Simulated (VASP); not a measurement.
# BaHCl (P4/nmm) in VASP: further runs

BaHCl is run at these levels: r2SCAN; tasks: relaxation of the atoms, single point.

All numbers are computed with VASP 6.6.1; they aren't measurements. Logs are shortened: lines on timing, memory, paths and dates and some standing lists are left out, and cuts for length are marked.

## (1) The cell of the first run

Symmetry: P4/nmm, No. 129, tetragonal system. The conventional cell has a = 4.490 Å, b = 4.490 Å, c = 7.366 Å, α = 90.00°, β = 90.00°, γ = 90.00°. Within 3.6 Å of Ba (site symmetry 4mm) lie 4 H at 2.72 Å and 5 Cl at 3.29 to 3.33 Å. Within 3.6 Å of H (site symmetry -4m2) lie 4 Ba at 2.72 Å and 4 H at 3.17 Å and 4 Cl at 3.39 Å. Cl (site symmetry 4mm) has 6 Ba at 3.29 to 4.07 Å and 4 H at 3.39 Å and 4 Cl at 3.90 Å within 4.3 Å.

## (2) Relaxation of the atoms, r2SCAN

Input file POSCAR:

```
BaHCl
1.0
    4.4896693200      0.0000000000      0.0000000000
    0.0000000000      4.4896693200      0.0000000000
    0.0000000000      0.0000000000      7.3655696000
Ba H Cl
2 2 2
Direct
    0.0000000000      0.5000000000      0.2074732400
    0.5000000000      0.0000000000      0.7925267600
    0.0000000000      0.0000000000      0.0000000000
    0.5000000000      0.5000000000      0.0000000000
    0.0000000000      0.5000000000      0.6543161300
    0.5000000000      0.0000000000      0.3456838700
```

Input file INCAR.step1:

```
SYSTEM = BaHCl
PREC     = Accurate       ! precision mode
ENCUT    = 520            ! plane-wave cutoff, eV
ISMEAR   = -1             ! smearing method
SIGMA    = 0.02           ! smearing width, eV
LREAL    = .False.        ! projectors in reciprocal space
LASPH    = .True.         ! aspherical terms in the spheres
NELM     = 60             ! most SCF steps
GGA      = PE             ! functional
ALGO     = Normal         ! electronic algorithm
EDIFF    = 1E-4           ! SCF threshold, eV
LWAVE    = .True.         ! write WAVECAR
LCHARG   = .False.        ! write CHGCAR
KPAR     = 4
```

Input file INCAR.step2:

```
SYSTEM = BaHCl
PREC     = Accurate       ! precision mode
ENCUT    = 520            ! plane-wave cutoff, eV
EDIFF    = 1E-7           ! SCF threshold, eV
ISMEAR   = -1             ! smearing method
SIGMA    = 0.02           ! smearing width, eV
LREAL    = .False.        ! projectors in reciprocal space
LASPH    = .True.         ! aspherical terms in the spheres
NELM     = 60             ! most SCF steps
ALGO     = Normal         ! electronic algorithm
ISIF     = 2              ! what is computed and relaxed
LWAVE    = .False.        ! write WAVECAR
LCHARG   = .False.        ! write CHGCAR
METAGGA  = R2SCAN         ! meta-GGA
LMIXTAU  = .True.       
IBRION   = 2              ! ionic algorithm
NSW      = 50             ! ionic steps
EDIFFG   = -0.01          ! ionic threshold
ISTART   = 1            
KPAR     = 4
```

Input file KPOINTS:

```
Automatic mesh
0
Gamma
  6 6 4
  0 0 0
```

Potentials or basis: VASP PAW PBE potentials, release 64 (Ba_sv, H, Cl).

Launch:

```console
$ cat potpaw_PBE.64/Ba_sv/POTCAR potpaw_PBE.64/H/POTCAR potpaw_PBE.64/Cl/POTCAR > POTCAR
$ cp INCAR.step1 INCAR
$ mpirun -np 4 vasp_std > vasp.out
$ cp INCAR.step2 INCAR
$ mpirun -np 4 vasp_std > vasp.out
```

OUTCAR:

```text
SYSTEM = BaHCl
   PREC = Accurate
   ENCUT = 520
   EDIFF = 1E-7
   ISMEAR = -1
   LREAL = .False.
   LASPH = .True.
   NELM = 60
   ISIF = 2
   METAGGA = R2SCAN
   IBRION = 2
   NSW = 50
   EDIFFG = -0.01
   ISTART = 1

 ion  position               nearest neighbor table
   1  0.000  0.500  0.207-   3 2.72   4 2.72   3 2.72   4 2.72   5 3.29   6 3.33   6 3.33   6 3.33
                             6 3.33   2 4.41   2 4.41   2 4.41   2 4.41
   2  0.500  0.000  0.793-   3 2.72   4 2.72   4 2.72   3 2.72   6 3.29   5 3.33   5 3.33   5 3.33
                             5 3.33   1 4.41   1 4.41   1 4.41   1 4.41
   3  0.000  0.000  0.000-   1 2.72   2 2.72   1 2.72   2 2.72
   4  0.500  0.500  0.000-   1 2.72   2 2.72   2 2.72   1 2.72
   5  0.000  0.500  0.654-   1 3.29   2 3.33   2 3.33   2 3.33   2 3.33
   6  0.500  0.000  0.346-   2 3.29   1 3.33   1 3.33   1 3.33   1 3.33

  LATTYP: Found a simple tetragonal cell.
 ALAT       =     4.4896693200
 C/A-ratio  =     1.6405594878

  Lattice vectors:

 A1 = (   4.4896693200,   0.0000000000,   0.0000000000)
 A2 = (   0.0000000000,   4.4896693200,   0.0000000000)
 A3 = (   0.0000000000,   0.0000000000,   7.3655696000)

Analysis of symmetry for initial positions (statically):
=====================================================================
 Subroutine PRICEL returns:
 Original cell was already a primitive cell.

 Routine SETGRP: Setting up the symmetry group for a
 simple tetragonal supercell.

 Subroutine GETGRP returns: Found 16 space group operations
 (whereof  8 operations were pure point group operations)
 out of a pool of 16 trial point group operations.

The static configuration has the point symmetry D_2d.
 The point group associated with its full space group is D_4h.

Analysis of symmetry for dynamics (positions and initial velocities):
=====================================================================
 Subroutine PRICEL returns:
 Original cell was already a primitive cell.

 Routine SETGRP: Setting up the symmetry group for a
 simple tetragonal supercell.

 Subroutine GETGRP returns: Found 16 space group operations
 (whereof  8 operations were pure point group operations)
 out of a pool of 16 trial point group operations.

The dynamic configuration has the point symmetry D_2d.
 The point group associated with its full space group is D_4h.

 Subroutine INISYM returns: Found 16 space group operations
 (whereof  8 operations are pure point group operations),
 and found     1 'primitive' translations

----------------------------------------------------------------------------------------

                                     Primitive cell

  volume of cell :     148.4687

  direct lattice vectors                    reciprocal lattice vectors
     4.489669320  0.000000000  0.000000000     0.222733553  0.000000000  0.000000000
     0.000000000  4.489669320  0.000000000     0.000000000  0.222733553  0.000000000
     0.000000000  0.000000000  7.365569600     0.000000000  0.000000000  0.135766825

  length of vectors
     4.489669320  4.489669320  7.365569600     0.222733553  0.222733553  0.135766825

  position of ions in fractional coordinates (direct lattice)
     0.000000000  0.500000000  0.207473240
     0.500000000  0.000000000  0.792526760
     0.000000000  0.000000000  0.000000000
     0.500000000  0.500000000  0.000000000
     0.000000000  0.500000000  0.654316130
     0.500000000  0.000000000  0.345683870

  ion indices of the primitive-cell ions
   primitive index   ion index
                 1           1
                 2           2
                 3           3
                 4           4
                 5           5
                 6           6

----------------------------------------------------------------------------------------

 KPOINTS: Automatic mesh

Automatic generation of k-mesh.
 Grid dimensions read from file:
 generate k-points for:    6    6    4

 Generating k-lattice:

  Cartesian coordinates                     Fractional coordinates (reciprocal lattice)
     0.037122259  0.000000000  0.000000000     0.166666667  0.000000000  0.000000000
     0.000000000  0.037122259  0.000000000     0.000000000  0.166666667  0.000000000
     0.000000000  0.000000000  0.033941706     0.000000000  0.000000000  0.250000000

  Length of vectors
     0.037122259  0.037122259  0.033941706

  Shift w.r.t. Gamma in fractional coordinates (k-lattice)
     0.000000000  0.000000000  0.000000000

 Subroutine IBZKPT returns following result:
 ===========================================

 Found     30 irreducible k-points:

 Following reciprocal coordinates:
            Coordinates               Weight
  0.000000  0.000000  0.000000      1.000000
  0.166667  0.000000  0.000000      4.000000
  0.333333  0.000000  0.000000      4.000000
  0.500000  0.000000  0.000000      2.000000
  0.166667  0.166667  0.000000      4.000000
  0.333333  0.166667  0.000000      8.000000
[... 12 lines left out ...]
 SYSTEM =  BaHCl
   PREC   = accura    normal or accurate (medium, high low for compatibility)
   ISTART =      1    job   : 0-new  1-cont  2-samecut
   ICHARG =      0    charge: 1-file 2-atom 10-const
   ISPIN  =      1    spin polarized calculation?
   LNONCOLLINEAR =      F non collinear calculations
   LSORBIT =      F    spin-orbit coupling
   LASPH  =      T    aspherical Exc in radial PAW
   ENCUT  =  520.0 eV  38.22 Ry    6.18 a.u.   8.35  8.35 13.70*2*pi/ulx,y,z
   NELM   =     60;   NELMIN=  2; NELMDL=  0     # of ELM steps
   EDIFF  = 0.1E-06   stopping-criterion for ELM
   LREAL  =      F    real-space projection
   EDIFFG = -.1E-01   stopping-criterion for IOM
   NSW    =     50    number of steps for IOM
   IBRION =      2    ionic relax: 0-MD 1-quasi-New 2-CG
   NFREE  =      1    steps in history (QN), initial steepest desc. (CG)
   ISIF   =      2    stress and relaxation
   ISYM   =      2    0-nonsym 1-usesym 2-fastsym
   POTIM  = 0.5000    time-step for ionic-motion
   TEBEG  =    0.0;   TEEND  =   0.0 temperature during run
   PSTRESS=    0.0 pullay stress
   NELECT =      36.0000    total number of electrons
   NUPDOWN=      -1.0000    fix difference up-down
   EMIN   =  10.00;   EMAX   =-10.00  energy-range for DOS
   EFERMI =   0.00;   METHOD = LEGACY
   ISMEAR =    -1;   SIGMA  =   0.02  broadening in eV -4-tet -1-fermi 0-gaus
   EFERMI_NEDOS =   21; number of points for ismear=-14 and -15
   IALGO  =     38    algorithm
   IMIX   =      4    mixing-type and parameters
     AMIX     =   0.40;   BMIX     =  1.00
     AMIX_MAG =   1.60;   BMIX_MAG =  1.00
  volume/ion in A,a.u.               =      24.74       166.99
  Fermi-wavevector in a.u.,A,eV,Ry     =   1.020855  1.929136 14.179237  1.042145
  Thomas-Fermi vector in A             =   2.154447
   LORBIT       =      0    0 simple, 1 ext, 2 COOP (PROOUT), +10 PAW based schemes
   METAGGA = R2SCAN    functional components
   LHFCALC =     F    Hartree Fock is set to
   AEXX    =    0.0000 exact exchange contribution
   IVDW    =     0    specifies the selected vdW correction
   LEPSILON=     F    determine dielectric tensor
   LRPA    =     F    only Hartree local field effects (RPA)
 conjugate gradient relaxation of ions
 non-spin polarized calculation
  energy-cutoff  :      520.00
  volume of cell :      148.47
 maximum number of plane-waves:      4036
 NGX is ok and might be reduce to    36
   NGX = 17   NGY = 17   NGZ = 27

--------------------------------------- Ionic step        1  -------------------------------------------

 number of electron      35.9999999 magnetization

 Free energy of the ion-electron system (eV)
  ---------------------------------------------------
  ext. energy  EPLUGINS =         0.00000000
  ---------------------------------------------------
  free energy    TOTEN  =       -82.78826810 eV

  energy without entropy =      -82.78826810  energy(sigma->0) =      -82.78826810

------------------------ aborting loop because EDIFF is reached ----------------------------------------

  FORCE on cell =-STRESS in cart. coord.  units (eV):
  Direction    XX          YY          ZZ          XY          YZ          ZX
  --------------------------------------------------------------------------------------
  -------------------------------------------------------------------------------------
  Total       -1.4743244     -1.4743244     -1.2592657      0.0000000      0.0000000      0.0000000
  in kB      -15.9099417    -15.9099417    -13.5891696      0.0000000      0.0000000      0.0000000
  external PRESSURE =     -15.1363510 kB  Pullay stress =       0.0000000 kB
[... 185 lines left out ...]
  energy  without entropy=      -82.7885010419  energy(sigma->0) =      -82.78850104

--------------------------------------- Ionic step        6  -------------------------------------------

 number of electron      35.9999999 magnetization

 Free energy of the ion-electron system (eV)
  ---------------------------------------------------
  ext. energy  EPLUGINS =         0.00000000
  ---------------------------------------------------
  free energy    TOTEN  =       -82.78852592 eV

  energy without entropy =      -82.78852592  energy(sigma->0) =      -82.78852592

 E-fermi :   0.5489     XC(G=0):  -8.7958

 val. band max:        0.1272260783   @ k =   0.0000   0.0000   0.5000
 cond. band min:       4.1044492445   @ k =   0.0000   0.0000   0.5000
 fundamental gap:      3.9772231661
 Fermi energy:         0.5489314364

 k-point     1 :       0.0000    0.0000    0.0000
  band No.  band energies     occupation
      1     -26.4836      2.00000
      2     -26.4426      2.00000
      3     -14.4254      2.00000
      4     -14.1473      2.00000
      5     -11.3515      2.00000
      6     -11.2041      2.00000
[... 574 lines left out ...]
      6     -11.2279      2.00000
[... 14 lines left out ...]
     21       6.3445      0.00000
     22       6.3445      0.00000

 [... further k-points ...]

------------------------ aborting loop because EDIFF is reached ----------------------------------------

  FORCE on cell =-STRESS in cart. coord.  units (eV):
  Direction    XX          YY          ZZ          XY          YZ          ZX
  --------------------------------------------------------------------------------------
  -------------------------------------------------------------------------------------
  Total       -1.4775297     -1.4775297     -1.2344235      0.0000000      0.0000000     -0.0000000
  in kB      -15.9445315    -15.9445315    -13.3210887      0.0000000      0.0000000     -0.0000000
  external PRESSURE =     -15.0700506 kB  Pullay stress =       0.0000000 kB
[... 21 lines left out ...]
  FREE ENERGIE OF THE ION-ELECTRON SYSTEM (eV)
  ---------------------------------------------------
  free  energy   TOTEN  =       -82.7885259193 eV

  energy  without entropy=      -82.7885259192  energy(sigma->0) =      -82.78852592

 reached required accuracy - stopping structural energy minimisation
```

It took 5.2 min on 4 MPI ranks of Intel Xeon Platinum 8259CL at 2.50GHz (Skylake/Cascade Lake), shared host; peak memory 0.34 GiB.

What came out:

```
Free energy                  : -82.7885 eV
Energy gained by relaxing    : 0.0 meV/atom
Ionic steps                  : 6
Pressure after relaxing      : -1.5 GPa
Largest force after relaxing : 0.008 eV/Å
Band gap on the k mesh       : 3.98 eV
```

Forces on the atoms (eV/Å):
```
Ba   0.000  0.000  0.008
Ba   0.000  0.000 -0.008
H    0.000  0.000  0.000
H    0.000  0.000  0.000
Cl   0.000  0.000 -0.003
Cl   0.000  0.000  0.003
```

Step by step:
| step | energy change (eV) | largest force (eV/Å) | pressure (GPa) |
| --- | --- | --- | --- |
| 1 | 0.0000 | 0.0272 | -1.51 |
| 2 | -0.0001 | 0.0234 | -1.51 |
| 3 | -0.0002 | 0.0118 | -1.51 |
| 4 | -0.0001 | 0.0265 | -1.50 |
| 5 | -0.0002 | 0.0119 | -1.51 |
| 6 | -0.0003 | 0.0075 | -1.51 |

Final structure:
```cif
data_structure
_symmetry_space_group_name_H-M 'P 1'
_symmetry_Int_Tables_number 1
_cell_length_a 4.4897
_cell_length_b 4.4897
_cell_length_c 7.3656
_cell_angle_alpha 90.000
_cell_angle_beta 90.000
_cell_angle_gamma 90.000
_cell_volume 148.47
loop_
_atom_site_label
_atom_site_type_symbol
_atom_site_fract_x
_atom_site_fract_y
_atom_site_fract_z
_atom_site_occupancy
Ba1 Ba 0.00000 0.50000 0.20729 1
Ba2 Ba 0.50000 0.00000 0.79271 1
H1 H 0.00000 0.00000 0.00000 1
H2 H 0.50000 0.50000 0.00000 1
Cl1 Cl 0.00000 0.50000 0.65314 1
Cl2 Cl 0.50000 0.00000 0.34686 1
```

Caveat: the PAW data sets were made with another functional, which shifts forces and pressure a little; spin-orbit coupling is left out, which moves the levels of the heavy elements. A k mesh can miss the band edges.

(Part 1 of 2 ends here.)
